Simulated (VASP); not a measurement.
# Si32Mo (a cell with a defect) in VASP: single point with PBE

Aim: the single point of Si32Mo (a cell with a defect) with PBE.

All numbers are computed with VASP 6.6.1; they aren't measurements. Logs are shortened: lines on timing, memory, paths and dates and some standing lists are left out, and cuts for length are marked.

## 1. The cell of the first run

The cell holds a defect, 33 atoms: a = 9.474 Å, b = 9.474 Å, c = 9.474 Å, α = 109.47°, β = 109.47°, γ = 109.47°.

## 2. Single point, PBE

INCAR

```
PREC = Accurate ; ENCUT = 400
EDIFF = 1E-6 ; ISMEAR = -1
SIGMA = 0.01 ; LREAL = Auto
LASPH = T ; NELM = 120
ALGO = Normal ; ISIF = 2
LWAVE = F ; LCHARG = T
GGA = PE ; LELF = T
LVHAR = T ; NBANDS = 93
NELECT = 140.0 ; GGA_COMPAT = F
```

KPOINTS

```
Automatic mesh
0
Gamma
  1 1 1
  0.25 0.25 0.25
```

POSCAR

```
Si32Mo
1.0
   -5.4697269702      5.4697269702      5.4697269702
    5.4697269702     -5.4697269702      5.4697269702
    5.4697269702      5.4697269702     -5.4697269702
Si Mo
32 1
Direct
   -0.0025913992      0.0004107632      0.2512075760
   -0.0040111817      0.2466720920     -0.0041774430
    0.0017479454      0.5039759815      0.7538060567
   -0.0009846314      0.7464328224      0.4991851858
    0.2503265123      0.0006164465     -0.0028728044
    0.2531227621      0.2545574620      0.7532444387
    0.2498528108      0.4982283093      0.4980336403
    0.2442498594      0.7473797113      0.2424263363
    0.4874227563      0.0001945650      0.7617298734
    0.4970104850      0.2534969678      0.4954237820
    0.4983483188      0.4971393852      0.2505030669
    0.4997293353      0.7458688140     -0.0009124442
    0.7588417634      0.0007554911      0.4859267170
    0.7545425829      0.2554093705      0.2537102482
    0.7519193459      0.5027117792      0.0000974263
    0.7500143022      0.7546096572      0.7497825653
    0.0127498184      0.0004770015      0.5066914238
   -0.0003745471      0.2492296156      0.2486492683
   -0.0017988349      0.4968968019     -0.0008528294
   -0.0001018452      0.7516861073      0.7503050158
    0.2450424625      0.0004646128      0.2452095111
    0.2487800991      0.2495403129     -0.0007725881
    0.2486429193      0.5006677738      0.7483959767
    0.2512669185      0.7492343147      0.5062160123
    0.5064733421      0.0006363257      0.0162806985
    0.5024206281      0.2513775630      0.7574194077
    0.5020566110      0.5042478913      0.5030137679
    0.5043092309      0.7464970247      0.2499405810
    0.7426110112      0.0006223913      0.7446469188
    0.7583235389      0.2546678017      0.5038145084
    0.7484688331      0.5004927316      0.2481523422
    0.7507306381      0.7517684343     -0.0001971092
    0.5042848708      0.0006481724      0.5047677297
```

Potentials or basis: VASP PAW PBE potentials, release 64 (Si, Mo_sv).

Started as:

```
cat potpaw_PBE.64/Si/POTCAR potpaw_PBE.64/Mo_sv/POTCAR > POTCAR
mpirun -np 1 vasp_std > vasp.out
```

OUTCAR:

```text
PREC = Accurate
   ENCUT = 400
   EDIFF = 1E-6
   ISMEAR = -1
   LREAL = Auto
   LASPH = T
   NELM = 120
   ISIF = 2
   GGA = PE
   NELECT = 140.0

 ion  position               nearest neighbor table
   1  0.997  0.000  0.251-  32 2.36  18 2.36  21 2.37  17 2.38
   2  0.996  0.247  0.996-  19 2.35  29 2.37  22 2.38  18 2.38
   3  0.002  0.504  0.754-  30 2.35  19 2.36  20 2.36  23 2.37
   4  0.999  0.746  0.499-  17 2.34  24 2.36  20 2.36  31 2.36
   5  0.250  0.001  0.997-  20 2.36  22 2.36  21 2.37  25 2.37
   6  0.253  0.255  0.753-  17 2.34  26 2.36  22 2.36  23 2.36
   7  0.250  0.498  0.498-  24 2.35  27 2.36  18 2.36  23 2.37
   8  0.244  0.747  0.242-  19 2.34  21 2.39  28 2.44  33 2.45  24 2.47
   9  0.487  0.000  0.762-  24 2.35  26 2.35  25 2.36  29 2.48  33 2.49
  10  0.497  0.253  0.495-  27 2.34  21 2.39  30 2.45  33 2.45  26 2.47
  11  0.498  0.497  0.251-  28 2.35  27 2.36  22 2.36  31 2.37
  12  0.500  0.746  0.999-  25 2.34  32 2.36  23 2.36  28 2.36
  13  0.759  0.001  0.486-  17 2.35  30 2.36  28 2.36  33 2.48  29 2.51
  14  0.755  0.255  0.254-  25 2.34  18 2.36  31 2.36  30 2.36
  15  0.752  0.503  0.000-  26 2.35  19 2.36  32 2.36  31 2.37
  16  0.750  0.755  0.750-  27 2.35  29 2.37  20 2.38  32 2.38
  17  0.013  0.000  0.507-   4 2.34   6 2.34  13 2.35   1 2.38
  18  1.000  0.249  0.249-  14 2.36   1 2.36   7 2.36   2 2.38
  19  0.998  0.497  0.999-   8 2.34   2 2.35  15 2.36   3 2.36
  20  1.000  0.752  0.750-   5 2.36   4 2.36   3 2.36  16 2.38
  21  0.245  0.000  0.245-   1 2.37   5 2.37  10 2.39   8 2.39  33 2.84
  22  0.249  0.250  0.999-   5 2.36   6 2.36  11 2.36   2 2.38
  23  0.249  0.501  0.748-  12 2.36   6 2.36   3 2.37   7 2.37
  24  0.251  0.749  0.506-   7 2.35   9 2.35   4 2.36   8 2.47  33 2.77
  25  0.506  0.001  0.016-  14 2.34  12 2.34   9 2.36   5 2.37
  26  0.502  0.251  0.757-  15 2.35   9 2.35   6 2.36  10 2.47  33 2.76
  27  0.502  0.504  0.503-  10 2.34  16 2.35   7 2.36  11 2.36
  28  0.504  0.746  0.250-  11 2.35  13 2.36  12 2.36   8 2.44  33 2.78
  29  0.743  0.001  0.745-  16 2.37   2 2.37   9 2.48  13 2.51  33 2.62
  30  0.758  0.255  0.504-   3 2.35  13 2.36  14 2.36  10 2.45  33 2.78
  31  0.748  0.500  0.248-  14 2.36   4 2.36  11 2.37  15 2.37
  32  0.751  0.752  1.000-  12 2.36   1 2.36  15 2.36  16 2.38
  33  0.504  0.001  0.505-  10 2.45   8 2.45  13 2.48   9 2.49  29 2.62  26 2.76  24 2.77  28 2.78
                            30 2.78  21 2.84

  LATTYP: Found a body centered cubic cell.
 ALAT       =    10.9394539404

  Lattice vectors:

 A1 = (  -5.4697269702,   5.4697269702,   5.4697269702)
 A2 = (   5.4697269702,  -5.4697269702,   5.4697269702)
 A3 = (   5.4697269702,   5.4697269702,  -5.4697269702)

Analysis of symmetry for initial positions (statically):
[... 169 lines left out ...]
   ISIF   =      2    stress and relaxation
   ISYM   =      2    0-nonsym 1-usesym 2-fastsym
   POTIM  = 0.5000    time-step for ionic-motion
   TEBEG  =    0.0;   TEEND  =   0.0 temperature during run
   PSTRESS=    0.0 pullay stress
   NELECT =     140.0000    total number of electrons
   NUPDOWN=      -1.0000    fix difference up-down
   EMIN   =  10.00;   EMAX   =-10.00  energy-range for DOS
   EFERMI =   0.00;   METHOD = LEGACY
   ISMEAR =    -1;   SIGMA  =   0.01  broadening in eV -4-tet -1-fermi 0-gaus
   EFERMI_NEDOS =   21; number of points for ismear=-14 and -15
   IALGO  =     38    algorithm
   IMIX   =      4    mixing-type and parameters
     AMIX     =   0.40;   BMIX     =  1.00
     AMIX_MAG =   1.60;   BMIX_MAG =  1.00
  volume/ion in A,a.u.               =      19.84       133.86
  Fermi-wavevector in a.u.,A,eV,Ry     =   0.979036  1.850109 13.041333  0.958511
  Thomas-Fermi vector in A             =   2.109858
   LORBIT       =      0    0 simple, 1 ext, 2 COOP (PROOUT), +10 PAW based schemes
   GGA     = PE    functional components
   LHFCALC =     F    Hartree Fock is set to
   AEXX    =    0.0000 exact exchange contribution
   IVDW    =     0    specifies the selected vdW correction
   LEPSILON=     F    determine dielectric tensor
   LRPA    =     F    only Hartree local field effects (RPA)
 non-spin polarized calculation
  energy-cutoff  :      400.00
  volume of cell :      654.57
 maximum number of plane-waves:     11872
 NGX is ok and might be reduce to    64
   NGX = 31   NGY = 31   NGZ = 31

 number of electron     139.9999998 magnetization

 Free energy of the ion-electron system (eV)
  ---------------------------------------------------
  ext. energy  EPLUGINS =         0.00000000
  ---------------------------------------------------
  free energy    TOTEN  =      -192.13344208 eV

  energy without entropy =     -192.13330337  energy(sigma->0) =     -192.13337272

 E-fermi :   6.0472     XC(G=0):  -9.4532

 val. band max:        5.9683949322   @ k =   0.2500   0.2500   0.2500
 cond. band min:       6.1257058290   @ k =   0.2500   0.2500   0.2500
 fundamental gap:      0.1573108968
 Fermi energy:         6.0471901758

 k-point     1 :       0.2500    0.2500    0.2500
  band No.  band energies     occupation
      1     -54.6830      2.00000
      2     -28.9724      2.00000
      3     -28.9326      2.00000
      4     -28.7393      2.00000
      5      -5.3120      2.00000
      6      -5.0858      2.00000
[... 74 lines left out ...]
     81       7.6816      0.00000
     82       7.7409      0.00000
 [bands above 82 left out]

------------------------ aborting loop because EDIFF is reached ----------------------------------------

  FORCE on cell =-STRESS in cart. coord.  units (eV):
  Direction    XX          YY          ZZ          XY          YZ          ZX
  --------------------------------------------------------------------------------------
  -------------------------------------------------------------------------------------
  Total      -16.4056130    -14.8075952    -16.4406018     -0.0546068      0.0539602      1.6037073
  in kB      -40.1555991    -36.2441718    -40.2412402     -0.1336596      0.1320770      3.9253533
  external PRESSURE =     -38.8803370 kB  Pullay stress =       0.0000000 kB

 VOLUME and BASIS-vectors are now :
 -----------------------------------------------------------------------------
  energy-cutoff  :      400.00
  volume of cell :      654.57
      direct lattice vectors                 reciprocal lattice vectors
    -5.469726970  5.469726970  5.469726970     0.000000000  0.091412241  0.091412241
     5.469726970 -5.469726970  5.469726970     0.091412241  0.000000000  0.091412241
     5.469726970  5.469726970 -5.469726970     0.091412241  0.091412241  0.000000000

 POSITION                                       TOTAL-FORCE (eV/Angst)
 -----------------------------------------------------------------------------------
     -4.07927      6.82734      4.08376        -0.002336     -0.003140      0.004944
      1.34832      9.54544      1.35014         0.001831      0.005742     -0.001278
      6.87016      1.37606     -1.35694        -0.003213     -0.003497     -0.002112
      1.34885      4.11196      6.81672         0.000177     -0.002336      0.003369
      4.08817      6.81986     -4.08142         0.006240      0.001474     -0.004347
      4.12789      4.11219     -1.34317        -0.001316     -0.002042     -0.001527
[... 25 lines left out ...]
      5.47433      5.46297      2.74961         0.001059      0.003140     -0.002728
      0.00619      5.51570      0.00090        -0.006224      0.009020     -0.008329
 -----------------------------------------------------------------------------------
    total drift:                               -0.006619     -0.002541     -0.003968

  FREE ENERGIE OF THE ION-ELECTRON SYSTEM (eV)
  ---------------------------------------------------
  free  energy   TOTEN  =      -192.1334420782 eV

  energy  without entropy=     -192.1333033664  energy(sigma->0) =     -192.13337272
```

OSZICAR:

```text
N       E                     dE             d eps       ncg     rms          rms(c)
DAV:   1     0.343262331026E+03    0.34326E+03   -0.49206E+04   202   0.102E+03
DAV:   2    -0.160754179471E+03   -0.50402E+03   -0.47946E+03   228   0.181E+02
DAV:   3    -0.194333885587E+03   -0.33580E+02   -0.32643E+02   228   0.413E+01
DAV:   4    -0.195145274572E+03   -0.81139E+00   -0.80548E+00   228   0.759E+00
DAV:   5    -0.195164206327E+03   -0.18932E-01   -0.18920E-01   228   0.114E+00    0.262E+01
DAV:   6    -0.193641466140E+03    0.15227E+01   -0.79607E+00   204   0.740E+00    0.129E+01
DAV:   7    -0.193383072923E+03    0.25839E+00   -0.10038E+01   228   0.103E+01    0.105E+01
DAV:   8    -0.192114778088E+03    0.12683E+01   -0.18553E+00   212   0.480E+00    0.303E+00
DAV:   9    -0.192128330519E+03   -0.13552E-01   -0.72767E-01   220   0.206E+00    0.146E+00
DAV:  10    -0.192129357751E+03   -0.10272E-02   -0.22539E-02   220   0.425E-01    0.859E-01
DAV:  11    -0.192132600429E+03   -0.32427E-02   -0.94101E-03   228   0.283E-01    0.288E-01
DAV:  12    -0.192133254444E+03   -0.65402E-03   -0.14257E-03   228   0.962E-02    0.612E-02
DAV:  13    -0.192133439087E+03   -0.18464E-03   -0.33922E-04   220   0.524E-02    0.429E-02
DAV:  14    -0.192133438594E+03    0.49339E-06   -0.35123E-05   220   0.185E-02    0.129E-02
DAV:  15    -0.192133442489E+03   -0.38955E-05   -0.84979E-06   196   0.822E-03    0.741E-03
DAV:  16    -0.192133442078E+03    0.41133E-06   -0.26100E-07   124   0.217E-03
   1 F= -.19213344E+03 E0= -.19213337E+03  d E =-.138712E-03
```

Run time: 2.7 min. Hardware: 1 thread of Intel Xeon 8481C, shared host; peak memory 0.53 GiB.

Results:

* Free energy: -192.1334 eV
* Largest force: 0.014 eV/Å

Forces in eV/Å, atoms in the order of the input:
```
Si  -0.002 -0.003  0.005
Si   0.002  0.006 -0.001
Si  -0.003 -0.003 -0.002
Si   0.000 -0.002  0.003
Si   0.006  0.001 -0.004
Si  -0.001 -0.002 -0.002
Si   0.003  0.003 -0.002
Si   0.006 -0.004 -0.007
Si   0.005 -0.010  0.006
Si   0.007  0.007  0.005
Si   0.000 -0.002  0.003
Si   0.001 -0.005 -0.001
Si  -0.007  0.001 -0.001
Si  -0.001 -0.003 -0.005
Si   0.002  0.003 -0.004
Si  -0.002  0.004 -0.004
Si   0.000 -0.003  0.004
Si   0.001 -0.003 -0.001
Si  -0.004  0.003  0.001
Si  -0.001  0.003  0.002
Si  -0.001  0.002 -0.003
Si  -0.004 -0.001 -0.002
Si   0.000  0.005 -0.002
Si  -0.002 -0.005 -0.001
Si  -0.007 -0.009  0.004
Si   0.009 -0.005  0.006
Si   0.001 -0.003  0.003
Si  -0.002  0.002  0.009
Si  -0.002  0.006  0.003
Si  -0.002  0.000  0.001
Si   0.001  0.006 -0.003
Si   0.001  0.003 -0.003
Mo  -0.006  0.009 -0.008
```

Caveat: the k points lie up to 0.81 Å⁻¹ apart, too coarse for converged energies, forces and pressures; the cell carries a net charge on a neutralising background, which shifts energy and pressure; the cell is charged against a uniform background, so pressure and absolute levels hang on convention.
